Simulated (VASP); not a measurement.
Crystal: MgTi2.

```
Ti Mg
1.0
     5.14389    0.00000    0.00000
    -2.57194    4.45474    0.00000
     0.00000    0.00000    4.89179
Ti Mg
4 2
Cartesian
  0.0000 0.0000 0.0000
  1.6261 0.0000 2.4459
  1.7589 3.0465 2.4459
  -0.8131 1.4083 2.4459
  0.0000 2.9698 0.0000
  2.5719 1.4849 0.0000
```

The cell comes from a database or a generator and needn't be the stable form of this composition.

| Item | Value |
| --- | --- |
| Program | VASP 6.6.1 |
| Task | single point |
| Functional | PBE |
| Potentials or basis | VASP PAW PBE potentials, release 64 (Ti_sv, Mg) |
| Cutoff | 520 eV |
| k mesh | 6 × 6 × 6 |
| Occupations | fermi-dirac, width 0.05 eV |
| Spin | no spin polarisation |

On this cell: pressure 0.0 GPa; largest force under 0.003 eV/Å; band gap on the k mesh none (metal or under the smearing width).

The same run follows on a disturbed copy (atoms moved at random, drawn with an rms of 0.05 Å):

```
Ti Mg
1.0
     5.14389    0.00000    0.00000
    -2.57194    4.45474    0.00000
     0.00000    0.00000    4.89179
Ti Mg
4 2
Direct
  0.00425 0.00227 0.99556
  0.31122 0.98924 0.50410
  0.67843 0.69163 0.50127
  0.00714 0.32275 0.50953
  0.33654 0.66801 0.99967
  0.66638 0.32754 0.00105
```

Question: What changes?

Answer: The energy (extrapolated to zero smearing) moves by +2.5 meV/atom; pressure 0.0 GPa; largest force 0.266 eV/Å; band gap on the k mesh none (metal or under the smearing width).

Forces on the atoms (eV/Å):
```
Ti  -0.026 -0.104  0.173
Ti  -0.076  0.073 -0.094
Ti   0.080 -0.049 -0.009
Ti   0.066 -0.035 -0.255
Mg  -0.026 -0.058  0.111
Mg  -0.018  0.174  0.073
```

Stress tensor (GPa, compression positive):
```
 0.17  0.14 -0.01
 0.14 -0.18  0.10
-0.01  0.10  0.10
```

Of two timed runs behind this (PBE single point; inputs of 6 atoms), the shorter took 81 s of wall time and the longer 5.1 min, on one MPI rank of Intel Xeon 6975P-C (Granite Rapids). Launch command: `mpirun -np 1 vasp_std > vasp.out`. The hosts were shared, so the times are rough.
